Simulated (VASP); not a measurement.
# Ba17As8O4 (a cell with a defect) in VASP: further runs, part 2 of 2

VASP 6.6.1. Earlier steps stand in the parts before.

## Step 3: Single point, PBEsol

The input, INCAR:

```
ALGO = Normal
EDIFF = 1E-7
ENCUT = 520
GGA = PS
ISIF = 2
ISMEAR = 0
LASPH = T
LCHARG = F
LREAL = Auto
LWAVE = F
NBANDS = 137
NELM = 60
PREC = Accurate
SIGMA = 0.01
```

The input, KPOINTS:

```
Automatic mesh
0
Gamma
  1 1 1
  0.25 0.25 0.25
```

The input, POSCAR:

```
Ba17As8O4
1.0
    0.0000000000    -10.2004080000      0.0000000000
   10.2004080000      0.0000000000      0.0000000000
   -2.5501020000      2.5501020000      8.5473507000
Ba As O
17 8 4
Direct
    0.3118314234      0.3651346419      0.3510313037
    0.2124969738      0.1590555174      0.6494125043
    0.2690040394      0.0114930535      0.0349469965
   -0.0021095317      0.2306270290     -0.0184836322
    0.3448418679      0.8183171059      0.3431603203
    0.1446356169      0.6899476476      0.6446543066
    0.2404862191      0.4980200576     -0.0172759491
    0.0028531674      0.7683667289      0.0156224239
    0.8577107057      0.3786227306      0.3269479456
    0.5970161789      0.1466924459      0.6421236640
    0.7385028942      0.0009784394      0.0017390320
    0.5109789115      0.2663430058      0.0462768725
    0.8067866085      0.7851236552      0.3187809105
    0.6741603234      0.6675622320      0.6513191702
    0.7571449318      0.4775223287     -0.0580271322
    0.4931932296      0.7337150009     -0.0202436089
    0.8703590869      0.1192029464      0.5038147362
    0.4364816865      0.4209570979      0.7358371512
    0.0653002218      0.0836977882      0.2769301442
    0.4262316000      0.9294452931      0.7354772005
    0.0660597913      0.5709209622      0.2596278704
    0.9533345452      0.4404710031      0.7100575522
    0.5780523999      0.0355882853      0.2703043875
    0.9275239301      0.9200614265      0.7205330058
    0.5594815817      0.5672669168      0.2755363751
    0.2585780282      0.2658441119      0.0448422775
    0.2567583232      0.7596405286      0.0318476246
    0.7557524962      0.2610471955      0.0253215526
    0.7467641521      0.7366735249     -0.0135461285
```

Potentials or basis: VASP PAW PBE potentials, release 64 (Ba_sv, As, O).

Command:

```console
> cat potpaw_PBE.64/Ba_sv/POTCAR potpaw_PBE.64/As/POTCAR potpaw_PBE.64/O/POTCAR > POTCAR
> mpirun -np 1 vasp_std > vasp.out
```

OUTCAR:

```text
EDIFF = 1E-7
   ENCUT = 520
   GGA = PS
   ISIF = 2
   ISMEAR = 0
   LASPH = T
   LREAL = Auto
   NELM = 60
   PREC = Accurate

 ion  position               nearest neighbor table
   1  0.312  0.365  0.351-  26 2.64  18 3.33  21 3.35  25 3.59  19 3.61  12 3.84   7 3.90   4 3.91
                             3 3.91   2 4.22   6 4.35  10 4.44  14 4.53   9 4.58   5 4.66
   2  0.212  0.159  0.649-  19 3.24  18 3.29  20 3.31  17 3.36   7 3.90  10 3.94  12 3.96   3 4.15
                             4 4.16   1 4.22   5 4.32
   3  0.269  0.011  0.035-  27 2.56  26 2.57  23 3.27  19 3.40  20 3.49  12 3.55   4 3.57   8 3.61
                            16 3.66  24 3.80   5 3.81   1 3.91   6 4.05   2 4.15
   4  0.998  0.231  0.982-  26 2.56  28 2.62  24 3.35  19 3.38  15 3.54   3 3.57  11 3.61  21 3.64
                            22 3.67   7 3.68   9 3.80   1 3.91  17 4.08   2 4.16  10 4.34
   5  0.345  0.818  0.343-  27 2.67  20 3.36  25 3.41  23 3.57  21 3.57   3 3.81   8 3.87   7 3.88
                            16 3.95  10 4.06   2 4.32   6 4.34  14 4.35   1 4.66
   6  0.145  0.690  0.645-  24 3.30  21 3.30  27 3.32  22 3.49  20 3.53  16 3.96   8 3.97   7 4.04
                             3 4.05   9 4.18  13 4.22   5 4.34   1 4.35
   7  0.240  0.498  0.983-  27 2.58  26 2.58  22 3.23  18 3.37  21 3.43  16 3.54  25 3.54  12 3.66
                             8 3.68   4 3.68   5 3.88   1 3.90   2 3.90   6 4.04
   8  0.003  0.768  0.016-  27 2.56  29 2.56  21 3.36  19 3.39  24 3.41  11 3.59   3 3.61  22 3.67
                            15 3.67   7 3.68  13 3.84   5 3.87  14 3.95   6 3.97
   9  0.858  0.379  0.327-  28 2.63  21 3.19  22 3.29  17 3.46  25 3.59  19 3.68  12 3.73   4 3.80
                            15 3.85  11 4.12   6 4.18  13 4.20  14 4.41   1 4.58
  10  0.597  0.147  0.642-  20 3.25  23 3.27  18 3.27  28 3.34  17 3.36  15 3.76  11 3.94   2 3.94
                            12 3.95   5 4.06   4 4.34   1 4.44
  11  0.739  0.001  0.002-  28 2.60  29 2.66  23 3.28  20 3.39  19 3.53  24 3.58  12 3.58   8 3.59
                             4 3.61  16 3.63  14 3.91  10 3.94  13 4.05   9 4.12  17 4.29
  12  0.511  0.266  0.046-  28 2.56  26 2.57  25 3.17  23 3.50   3 3.55  18 3.56  11 3.58   7 3.66
                             9 3.73  20 3.75  15 3.79   1 3.84  10 3.95   2 3.96
  13  0.807  0.785  0.319-  29 2.87  25 3.23  17 3.34  24 3.46  21 3.49  23 3.50  16 3.74   8 3.84
                            15 3.91  11 4.05  14 4.14   9 4.20   6 4.22
  14  0.674  0.668  0.651-  29 2.87  25 3.22  24 3.45  15 3.66  22 3.69  20 3.75  16 3.89  11 3.91
                             8 3.95  13 4.14   5 4.35   9 4.41   1 4.53
[... 231 lines left out ...]
   NGX = 37   NGY = 37   NGZ = 35

 number of electron     234.0000005 magnetization

 Free energy of the ion-electron system (eV)
  ---------------------------------------------------
  ext. energy  EPLUGINS =         0.00000000
  ---------------------------------------------------
  free energy    TOTEN  =      -139.06531351 eV

  energy without entropy =     -139.06531351  energy(sigma->0) =     -139.06531351

 E-fermi :   3.7136     XC(G=0):  -9.2546

 val. band max:        3.6509179291   @ k =   0.2500   0.2500   0.2500
 cond. band min:       3.9508804828   @ k =   0.2500   0.2500   0.2500
 fundamental gap:      0.2999625536
 Fermi energy:         3.7136274277

 k-point     1 :       0.2500    0.2500    0.2500
  band No.  band energies     occupation
      1     -25.0484      2.00000
      2     -24.9824      2.00000
      3     -24.9750      2.00000
      4     -24.9599      2.00000
      5     -24.8689      2.00000
      6     -24.7394      2.00000
[... 121 lines left out ...]
    128       4.8644      0.00000
    129       4.9628      0.00000
 [bands above 129 left out]

------------------------ aborting loop because EDIFF is reached ----------------------------------------

  FORCE on cell =-STRESS in cart. coord.  units (eV):
  Direction    XX          YY          ZZ          XY          YZ          ZX
  --------------------------------------------------------------------------------------
  -------------------------------------------------------------------------------------
  Total       12.9065028     16.9127461      8.4411244     -1.1374892     -1.1212025      0.1132192
  in kB       23.2515845     30.4689931     15.2070255     -2.0492326     -2.0198914      0.2039690
  external PRESSURE =      22.9758677 kB  Pullay stress =       0.0000000 kB

 VOLUME and BASIS-vectors are now :
 -----------------------------------------------------------------------------
  energy-cutoff  :      520.00
  volume of cell :      889.34
      direct lattice vectors                 reciprocal lattice vectors
     0.000000000-10.200408000  0.000000000     0.000000000 -0.098035294  0.029248829
    10.200408000  0.000000000  0.000000000     0.098035294  0.000000000  0.029248829
    -2.550102000  2.550102000  8.547350700     0.000000000  0.000000000  0.116995316

 POSITION                                       TOTAL-FORCE (eV/Angst)
 -----------------------------------------------------------------------------------
      2.82936     -2.28564      3.00039         0.019001      0.005263      0.096908
     -0.03364     -0.51149      5.55076        -0.009917     -0.012621      0.032290
      0.02812     -2.65483      0.29870         0.000830     -0.025773     -0.018753
     -0.15048     -7.67592      8.38936        -0.027399      0.017612     -0.083425
      7.47207     -2.64243      2.93311        -0.012284      0.001457      0.075996
      5.39381      0.16859      5.51009        -0.010459     -0.023202      0.011436
[... 21 lines left out ...]
      2.59822     -7.64441      0.21643        -0.050301     -0.036199     -0.022686
      4.99881     -5.10174      8.43157         0.026571      0.022484      0.033740
 -----------------------------------------------------------------------------------
    total drift:                               -0.014571      0.007145     -0.001619

  FREE ENERGIE OF THE ION-ELECTRON SYSTEM (eV)
  ---------------------------------------------------
  free  energy   TOTEN  =      -139.0653135084 eV

  energy  without entropy=     -139.0653135084  energy(sigma->0) =     -139.06531351
```

OSZICAR:

```text
N       E                     dE             d eps       ncg     rms          rms(c)
DAV:   1     0.187407461076E+04    0.18741E+04   -0.10431E+05   274   0.151E+03
DAV:   2     0.314762780169E+02   -0.18426E+04   -0.17908E+04   371   0.304E+02
DAV:   3    -0.149376756768E+03   -0.18085E+03   -0.17935E+03   340   0.952E+01
DAV:   4    -0.156001816493E+03   -0.66251E+01   -0.65943E+01   412   0.163E+01
DAV:   5    -0.156229434387E+03   -0.22762E+00   -0.22733E+00   356   0.275E+00    0.260E+01
DAV:   6    -0.139688929861E+03    0.16541E+02   -0.89778E+01   324   0.178E+01    0.151E+01
DAV:   7    -0.139395921140E+03    0.29301E+00   -0.11375E+01   340   0.727E+00    0.748E+00
DAV:   8    -0.139078780038E+03    0.31714E+00   -0.14807E+00   356   0.284E+00    0.186E+00
DAV:   9    -0.139064286178E+03    0.14494E-01   -0.41099E-01   364   0.121E+00    0.640E-01
DAV:  10    -0.139063916563E+03    0.36961E-03   -0.78633E-02   324   0.588E-01    0.296E-01
DAV:  11    -0.139065065800E+03   -0.11492E-02   -0.93034E-03   356   0.223E-01    0.128E-01
DAV:  12    -0.139065260155E+03   -0.19435E-03   -0.14031E-03   348   0.819E-02    0.568E-02
DAV:  13    -0.139065309946E+03   -0.49791E-04   -0.18404E-04   348   0.348E-02    0.184E-02
DAV:  14    -0.139065315001E+03   -0.50549E-05   -0.31720E-05   364   0.145E-02    0.661E-03
DAV:  15    -0.139065314360E+03    0.64081E-06   -0.66794E-06   316   0.602E-03    0.329E-03
DAV:  16    -0.139065314013E+03    0.34700E-06   -0.14157E-06   292   0.283E-03    0.232E-03
DAV:  17    -0.139065313573E+03    0.44048E-06   -0.41106E-07   220   0.152E-03    0.861E-04
DAV:  18    -0.139065313508E+03    0.64596E-07   -0.12960E-07   204   0.845E-04
   1 F= -.13906531E+03 E0= -.13906531E+03  d E =-.470843E-19
```

Wall time 4.3 min (1 thread of Intel Xeon Platinum 8488C (Sapphire Rapids), shared host); peak memory 0.87 GiB.

Results:

```
Free energy   : -139.0653 eV
Pressure      : 2.3 GPa
Largest force : 0.100 eV/Å
```

Forces on the atoms (eV/Å):
```
Ba   0.019  0.005  0.097
Ba  -0.010 -0.013  0.032
Ba   0.001 -0.026 -0.019
Ba  -0.027  0.018 -0.083
Ba  -0.012  0.001  0.076
Ba  -0.010 -0.023  0.011
Ba  -0.003  0.014 -0.069
Ba   0.047 -0.007  0.010
Ba   0.034  0.001  0.093
Ba  -0.002  0.020  0.020
Ba  -0.012  0.021  0.001
Ba  -0.001  0.004  0.001
Ba  -0.043 -0.007  0.016
Ba  -0.003  0.009 -0.027
Ba   0.025 -0.034 -0.091
Ba  -0.015  0.016 -0.067
Ba   0.030 -0.007  0.019
As   0.030  0.016 -0.010
As  -0.013 -0.023 -0.009
As  -0.020 -0.001 -0.006
As   0.000 -0.011  0.002
As   0.017  0.001 -0.004
As   0.005  0.034 -0.012
As  -0.006 -0.013  0.013
As  -0.005  0.015  0.018
O    0.028  0.022 -0.015
O   -0.027 -0.017 -0.011
O   -0.050 -0.036 -0.023
O    0.027  0.022  0.034
```

Levels at points of the mesh, in eV from the Fermi level:
```
           k point  band 114  band 115  band 116  band 117  band 118  band 119  band 120  band 121
(0.25, 0.25, 0.25)     -1.58     -1.50     -1.38     -0.06      0.24      0.36      0.46      0.54
```

Caveat: the k points lie up to 0.74 Å⁻¹ apart; the PAW data sets were made with another functional, which shifts forces and pressure a little; spin-orbit coupling is left out, which moves the levels of the heavy elements.
